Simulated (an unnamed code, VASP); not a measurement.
# ZrO2: VASP beside the unnamed code

One calculation is typed for both programs; each brings its own data sets and cutoff. How far apart do they land?

Program: the unnamed code. Level of theory: plane waves, with VASP 6.6.1 beside it; elastic constants at LDA. Results are calculated unless marked as measured.

## 1. Starting point

The structure is cubic, space group Fm-3m (No. 225). Conventional cell: a = 5.031 Å, b = 5.031 Å, c = 5.031 Å, α = 90.00°, β = 90.00°, γ = 90.00°. Zr has 8 O at 2.18 Å nearest. Nearest to O lie 4 Zr at 2.18 Å. Farther neighbours and most contacts between anions are not listed.

## 2. The unnamed code: elastic constants, LDA

The unnamed code runs on its default PAW (the set named soft_2) files.

Elastic constants are differences of stresses under small strains, so they test the stress and the mesh.

File input.yaml:

```yaml
crystal:
  lattice:
    - [0.0, 2.5154638712, 2.5154638712]
    - [2.5154638712, 0.0, 2.5154638712]
    - [2.5154638712, 2.5154638712, 0.0]
  atoms:
    - { symbol: Zr, position: [0.0, 0.0, 0.0] }
    - { symbol: O, position: [0.75, 0.75, 0.75] }
    - { symbol: O, position: [0.25, 0.25, 0.25] }
hamiltonian:
  xc: lda
  pseudopotentials: { kind: paw }
kpoints:
  mp_grid: { grid: [10, 10, 10] }
scf:
  occupations: { method: gaussian, width: 0.03 }
elastic:
  mode: relaxed_ion
  stencil: two_point
output:
  forces: true
  stress: true
```

On the command line:

```console
$ dft run input.yaml --threads 4 --pin off --max-ram 9216MiB --backend cpu --events-out ev --progress --plain --runs-dir out
```

Numbers of over 12 decimals in the logs are rounded to 6 here.

The program printed:

```text
Engine: dft, aarch64-unknown-linux-gnu
Pseudopotentials: kind: paw
Pseudopotential: Zr, paw, valence charge 12, recommended cutoff 420 eV (normal), Zr.paw
Pseudopotential: O, paw, valence charge 6, recommended cutoff 420 eV (normal), O.paw
Functional definition: SPW92
  exchange = slater_x
  correlation = pw_c
Crystal: 3 atoms, lattice volume = 31.833 Å³
Basis set: ecut = 420 eV, 609 PW (Γ)
Bands: 16, of which v1, the nominal top of the filled ones, is band 12 counted from 1 (11 counted from 0)
Symmetry: 48 space group operations
Space group: Fm-3m (ITA 225), of the structure as read, at distance tolerance 3.2e-5 Å
k-points: 47 of 1000
Non-local potential: Zr, projectors of the file, l = 0: 3, l = 1: 2, l = 2: 2, l = 3: 2
Non-local potential: O, projectors of the file, l = 0: 2, l = 1: 2, l = 2: 1
PAW form: soft (Blöchl's): semilocal exchange-correlation on the pseudo side does not see the compensation charge
PAW frozen core: Zr, regenerated for the run's functional, and the local potential with it (the file was generated under x = pbe(κ = 0.804, μ = 0.219515), c = pbe(β = 0.066725))
PAW frozen core: O, regenerated for the run's functional, and the local potential with it (the file was generated under x = pbe(κ = 0.804, μ = 0.219515), c = pbe(β = 0.066725))
PAW one-centre angular grid: Zr, 590 points (default); XC on 64 Gauss nodes
PAW one-centre angular grid: O, 110 points (default); XC on 64 Gauss nodes
Initial density: superposition of atomic densities (neutral atoms: chi_scale 0, normalization atom), corrected by the library's trained network
Initial wavefunctions: pseudopotential atomic-orbital guess
Functional: x = slater, c = lda
SCF iter   1: F=—  HF=-5193.570086 eV  |F-HF|=—  |Δ(HF+E_count)|=         —  Δρ=1.68e-2  dr2=7.83e-2  ethr=1.77e-3  ⟨swp⟩=6.0  Hψ=3633  notcnv=0
preconditioner: auto → none  [insulator: Δε(μ)=3.116 eV  Ē_g=17.294 eV  σ=0.030 eV  W_gap=1.00  n_scr=14 (ndim 8)  ℏωp=30.9 eV  f_vac=0.020  D(μ)=0.00/eV (n_scr^D=0)  ε∞_Penn≈4.2]
SCF iter   2: F=—  HF=-5193.560971 eV  |F-HF|=—  |Δ(HF+E_count)|=   9.11e-3  Δρ=1.25e-2  dr2=3.84e-2  ethr=3.26e-4  ⟨swp⟩=2.0  Hψ=1663  notcnv=0
SCF iter   3: F=—  HF=-5193.550596 eV  |F-HF|=—  |Δ(HF+E_count)|=   1.04e-2  Δρ=2.42e-3  dr2=7.71e-4  ethr=1.60e-4  ⟨swp⟩=2.0  Hψ=1233  notcnv=0
SCF iter   4: F=—  HF=-5193.550384 eV  |F-HF|=—  |Δ(HF+E_count)|=   2.12e-4  Δρ=3.48e-4  dr2=1.47e-5  ethr=3.21e-6  ⟨swp⟩=2.7  Hψ=1325  notcnv=0
SCF iter   5: F=—  HF=-5193.550382 eV  |F-HF|=—  |Δ(HF+E_count)|=   1.86e-6  Δρ=2.58e-5  dr2=1.58e-7  ethr=6.13e-8  ⟨swp⟩=2.7  Hψ=1247  notcnv=0
SCF iter   6: F=—  HF=-5193.550381 eV  |F-HF|=—  |Δ(HF+E_count)|=   1.42e-6  Δρ=6.16e-6  dr2=9.16e-9  ethr=6.60e-10  ⟨swp⟩=2.0  Hψ=1290  notcnv=0
SCF iter   7: F=—  HF=-5193.550381 eV  |F-HF|=—  |Δ(HF+E_count)|=   1.97e-9  Δρ=9.34e-7  dr2=1.86e-10  ethr=3.82e-11  ⟨swp⟩=2.8  Hψ=1268  notcnv=0
SCF iter   8: F=—  HF=-5193.550381 eV  |F-HF|=—  |Δ(HF+E_count)|=  3.82e-11  Δρ=6.38e-8  dr2=8.65e-13  ethr=7.75e-13 (applied; sched 1.00e-12)  ⟨swp⟩=2.7  Hψ=1351  notcnv=0
SCF iter   9: F=-5193.550381 eV  HF=-5193.550381 eV  |F-HF|=1.82e-12  |Δ(HF+E_count)|=    0.00e0  Δρ=3.37e-9  dr2=2.38e-15  ethr=1.00e-12  ⟨swp⟩=4.4  Hψ=2593  notcnv=0
the search or the solves at the SCF's close seem to have found levels that the self-consistency loop had missed (the run counts 1). By its estimate they hold under 1e-12 electrons; where the run keeps them, the occupations were computed again with them
SCF 1 converged in 9 iterations: F = -5193.550381 eV  dr2 = 2.38e-15
  greatest PAW one-centre occupation: 0.997 electrons in one spin orbital (limit 2), on the Zr atom at site 0 (counted from 0), in its partial waves of l = 0
Crystal: 3 atoms, lattice volume = 31.770 Å³
Symmetry: 16 space group operations
k-points: 102 of 1000
Initial density: handed on by an earlier stage of this run
Initial wavefunctions: those handed on with the density
iter 1 solved again at ethr=1.65e-7 eV; its pass at ethr=3.10e-3 eV (dr2=3.95e-5 eV) is discarded
SCF iter   1: F=—  HF=-5193.550376 eV  |F-HF|=—  |Δ(HF+E_count)|=         —  Δρ=3.83e-4  dr2=3.39e-5  ethr=1.65e-7  ⟨swp⟩=2.0  Hψ=10293  notcnv=0
preconditioner: auto → none  [insulator: Δε(μ)=3.325 eV  Ē_g=17.399 eV  σ=0.030 eV  W_gap=1.00  n_scr=14 (ndim 8)  ℏωp=30.9 eV  f_vac=0.016  D(μ)=0.00/eV (n_scr^D=0)  ε∞_Penn≈4.2]
SCF iter   2: F=—  HF=-5193.550370 eV  |F-HF|=—  |Δ(HF+E_count)|=   6.30e-6  Δρ=2.25e-4  dr2=1.28e-5  ethr=1.41e-7  ⟨swp⟩=2.0  Hψ=2448  notcnv=0
SCF iter   3: F=—  HF=-5193.550367 eV  |F-HF|=—  |Δ(HF+E_count)|=   3.00e-6  Δρ=7.33e-5  dr2=9.78e-7  ethr=5.33e-8  ⟨swp⟩=2.0  Hψ=2301  notcnv=0
SCF iter   4: F=—  HF=-5193.550366 eV  |F-HF|=—  |Δ(HF+E_count)|=   8.12e-7  Δρ=2.13e-5  dr2=5.61e-8  ethr=4.08e-9  ⟨swp⟩=2.7  Hψ=2671  notcnv=0
SCF iter   5: F=—  HF=-5193.550366 eV  |F-HF|=—  |Δ(HF+E_count)|=   2.15e-9  Δρ=2.15e-6  dr2=4.56e-10  ethr=2.34e-10  ⟨swp⟩=2.3  Hψ=2492  notcnv=0
SCF iter   6: F=—  HF=-5193.550366 eV  |F-HF|=—  |Δ(HF+E_count)|=  2.25e-10  Δρ=1.66e-7  dr2=3.98e-12  ethr=1.90e-12  ⟨swp⟩=2.2  Hψ=2583  notcnv=0
[...]
SCF iter   5: F=—  HF=-5193.550256 eV  |F-HF|=—  |Δ(HF+E_count)|=   2.18e-7  Δρ=1.40e-5  dr2=2.10e-8  ethr=3.64e-9  ⟨swp⟩=2.0  Hψ=3854  notcnv=0
SCF iter   6: F=—  HF=-5193.550256 eV  |F-HF|=—  |Δ(HF+E_count)|=   4.19e-9  Δρ=1.82e-6  dr2=2.56e-10  ethr=8.76e-11  ⟨swp⟩=2.4  Hψ=4112  notcnv=0
SCF iter   7: F=—  HF=-5193.550256 eV  |F-HF|=—  |Δ(HF+E_count)|=  3.64e-12  Δρ=1.41e-7  dr2=3.04e-12  ethr=1.07e-12  ⟨swp⟩=2.4  Hψ=4807  notcnv=0
SCF iter   8: F=-5193.550256 eV  HF=-5193.550256 eV  |F-HF|=0.00e0  |Δ(HF+E_count)|=  1.82e-12  Δρ=1.78e-8  dr2=4.52e-14  ethr=1.00e-12  ⟨swp⟩=3.3  Hψ=11698  notcnv=0
SCF 4 converged in 8 iterations: F = -5193.550256 eV  dr2 = 4.52e-14
relax step   1: F+E_penalty+E_count = -5193.55025641 eV  Δ(F+E_penalty+E_count) = +0.000e0 eV  max|allowed force component| = 1.565e-2 eV/Å  Δτ_max = 0.0000 Å  (8 SCF iters, accepted)
[...]
relax step   2: F+E_penalty+E_count = -5193.55026884 eV  Δ(F+E_penalty+E_count) = -1.243e-5 eV  max|allowed force component| = 1.550e-4 eV/Å  Δτ_max = 0.0008 Å  (7 SCF iters, accepted)
[...]
relax step   3: F+E_penalty+E_count = -5193.55026884 eV  Δ(F+E_penalty+E_count) = -1.221e-9 eV  max|allowed force component| = 1.085e-8 eV/Å  Δτ_max = 0.0000 Å  (5 SCF iters, accepted)
[...]
relax step   1: F+E_penalty+E_count = -5193.55025640 eV  Δ(F+E_penalty+E_count) = +0.000e0 eV  max|allowed force component| = 1.565e-2 eV/Å  Δτ_max = 0.0000 Å  (8 SCF iters, accepted)
[...]
relax step   2: F+E_penalty+E_count = -5193.55026884 eV  Δ(F+E_penalty+E_count) = -1.243e-5 eV  max|allowed force component| = 1.080e-6 eV/Å  Δτ_max = 0.0008 Å  (7 SCF iters, accepted)
iter 1 solved again at ethr=1.00e-12 eV; its pass at ethr=3.10e-3 eV (dr2=2.14e-14 eV) is discarded
SCF iter   1: F=—  HF=-5193.550269 eV  |F-HF|=—  |Δ(HF+E_count)|=         —  Δρ=7.88e-9  dr2=1.48e-14  ethr=1.00e-12  ⟨swp⟩=1.0  Hψ=15407  notcnv=0
SCF iter   2: F=-5193.550269 eV  HF=-5193.550269 eV  |F-HF|=0.00e0  |Δ(HF+E_count)|=  1.82e-12  Δρ=4.94e-9  dr2=5.86e-15  ethr=1.00e-12  ⟨swp⟩=4.5  Hψ=9754  notcnv=0
SCF 10 converged in 2 iterations: F = -5193.550269 eV  dr2 = 5.86e-15
SCF converged after 9 iterations
Free energy (F): -5193.550381 eV
Harris-Foulkes:  -5193.550381 eV  (|F-HF|=1.82e-12)
Internal energy: -5193.550381 eV  (E = F + TS)
E sigma→0 (E₀):  -5193.550381 eV
Fermi energy:    14.035447 eV
--- Per-component energies (eV) ---
  E_band       = -53.899904
  E_kinetic    = 688.178701
  E_local      = -1116.289579  (includes V_loc(G=0)·N_el)
  E_nonlocal   = 179.275743
  E_hartree    = 365.932594
  E_xc         = -308.742339
  E_vxc        = -381.320782  (∫ρ·V_xc dr)
  E_paw        = -3142.388689  (= ΣΔE_a)
  E_vpaw       = -155.614279  (= ΣTr[D̂ρ^β])
  E_aug_tail   = 0.005102  (compensation charges beyond the density's cutoff)
  E_ewald      = -1860.086159
  E_core_change = 0.564244  (= ΣΔE_core)
  E_smearing   = -0.000000  (= −TS)
  E_closure    = 0.000000  (closes the sum)
  Σ components = -5193.550381   (vs F -5193.550381, Δ=0.00e0)
--- Forces (eV/Å), atoms counted from 1 ---
  atom   1  Zr    -0.00000000     0.00000000     0.00000000
  atom   2  O      0.00000000    -0.00000000     0.00000000
  atom   3  O     -0.00000000     0.00000000     0.00000000
  max |Σ_I F_I| component: 6.79e-18 eV/Å
--- Stress (GPa, compression-positive) ---
       -0.760767       0.000000      -0.000000
        0.000000      -0.760767      -0.000000
       -0.000000       0.000000      -0.760767
  P = ⅓ Tr σ = -0.7608 GPa (-7.608 kbar)
--- Band table (eV; the first three rows and the last of 47) ---
  k-point 0: bands = [... 8 lower, 6.8789, 11.8110, 11.8110, 11.8110, 15.7057, 15.7057, 19.0020, 22.1864]
  k-point 1: bands = [... 8 lower, 7.1780, 11.5601, 11.6062, 11.6062, 15.9230, 15.9230, 19.3330, 21.7778]
  k-point 2: bands = [... 8 lower, 7.9384, 10.9948, 11.1896, 11.1896, 16.3283, 16.3283, 19.5939, 21.4348]
  k-point 46: bands = [... 8 lower, 9.6579, 10.1692, 10.9202, 12.1743, 16.7439, 17.1023, 18.8119, 19.1964]
--- Elastic constants: 2 strain directions × 2 members + reference (group order 48) ---
  dense FFT box of the reference and of every strained cell: 24×24×24
  strains applied: 11, 23; error gains: componentwise 1.00 (the most a stress slope's error grows in a printed constant), spectral 1.73 (1 for all six strains in a standard setting)
  C = ∂σ_k/∂η_j (tension-positive GPa; Voigt order 11 22 33 23 13 12):
       572.995    115.609    115.609     -0.000      0.000      0.000
       115.609    572.995    115.609      0.000     -0.000     -0.000
       115.609    115.609    572.995      0.000     -0.000     -0.000
         0.000     -0.000     -0.000     72.429      0.000     -0.000
        -0.000      0.000      0.000     -0.000     72.429      0.000
         0.000     -0.000     -0.000     -0.000     -0.000     72.429
  reference stress σ⁰ (GPa):      0.761      0.761      0.761     -0.000      0.000     -0.000
  C* (energy form; C + prestress term) asymmetry max|C*_kj − C*_jk| = 5.684e-14 GPa — a small one proves nothing (zero by symmetry where the batch's group is 432, −43m or m−3m); a large one is finite-difference/SCF noise where every solve meets its electron count
  moduli (Voigt/Reuss/Hill, GPa): K = 268.07/268.07/268.07   G = 134.93/99.67/117.30   E = 307.11   ν = 0.309
  mechanically stable: yes (min eigenvalue of sym C = 72.43 GPa)
  strain η (Voigt 11):  stress-route row diagonal C_11 = 573.00 GPa, energy-path curvature d²(F+E_count+ΔE)/dδ²/Ω₀ = 575.40 GPa
         δ    σ_11 (GPa)             F (eV)   n_scf  n_hpsi   n_pw
    -2.000e-3      -0.3904       -5193.5503659       7   31060    636   relax 0 steps, max|allowed force component| 8.67e-19 eV/Å
     2.000e-3       1.9016       -5193.5498186       5   27103    636   relax 0 steps, max|allowed force component| 2.89e-19 eV/Å
  strain η (Voigt 23):  stress-route row diagonal C_44 = 72.43 GPa, energy-path curvature d²(F+E_count+ΔE)/dδ²/Ω₀ = 73.81 GPa
         δ    σ_23 (GPa)             F (eV)   n_scf  n_hpsi   n_pw
    -2.000e-3      -0.1449       -5193.5502688       2   27516    636   relax 3 steps, max|allowed force component| 1.08e-8 eV/Å
     2.000e-3       0.1449       -5193.5502688       2   27559    636   relax 2 steps, max|allowed force component| 1.08e-6 eV/Å
```

Wall time 13 s (4 threads of Arm Neoverse V1, shared host); peak memory 0.39 GiB; 36 s of CPU time.

(Continued in part 2 of 2.)

[Lines on the potential files, build, host, timing and source positions are cut from VASP's logs without a mark.]

[Logs are printed without paths, hosts, clocks, repeated set-up lines and the standing remarks that a program may print on its own settings, such as how far it seeks lower states.]

[Hosts, paths, dates, database ids (printed as entryN), source tags and the programs' standing remarks are cut or masked in the printed files.]
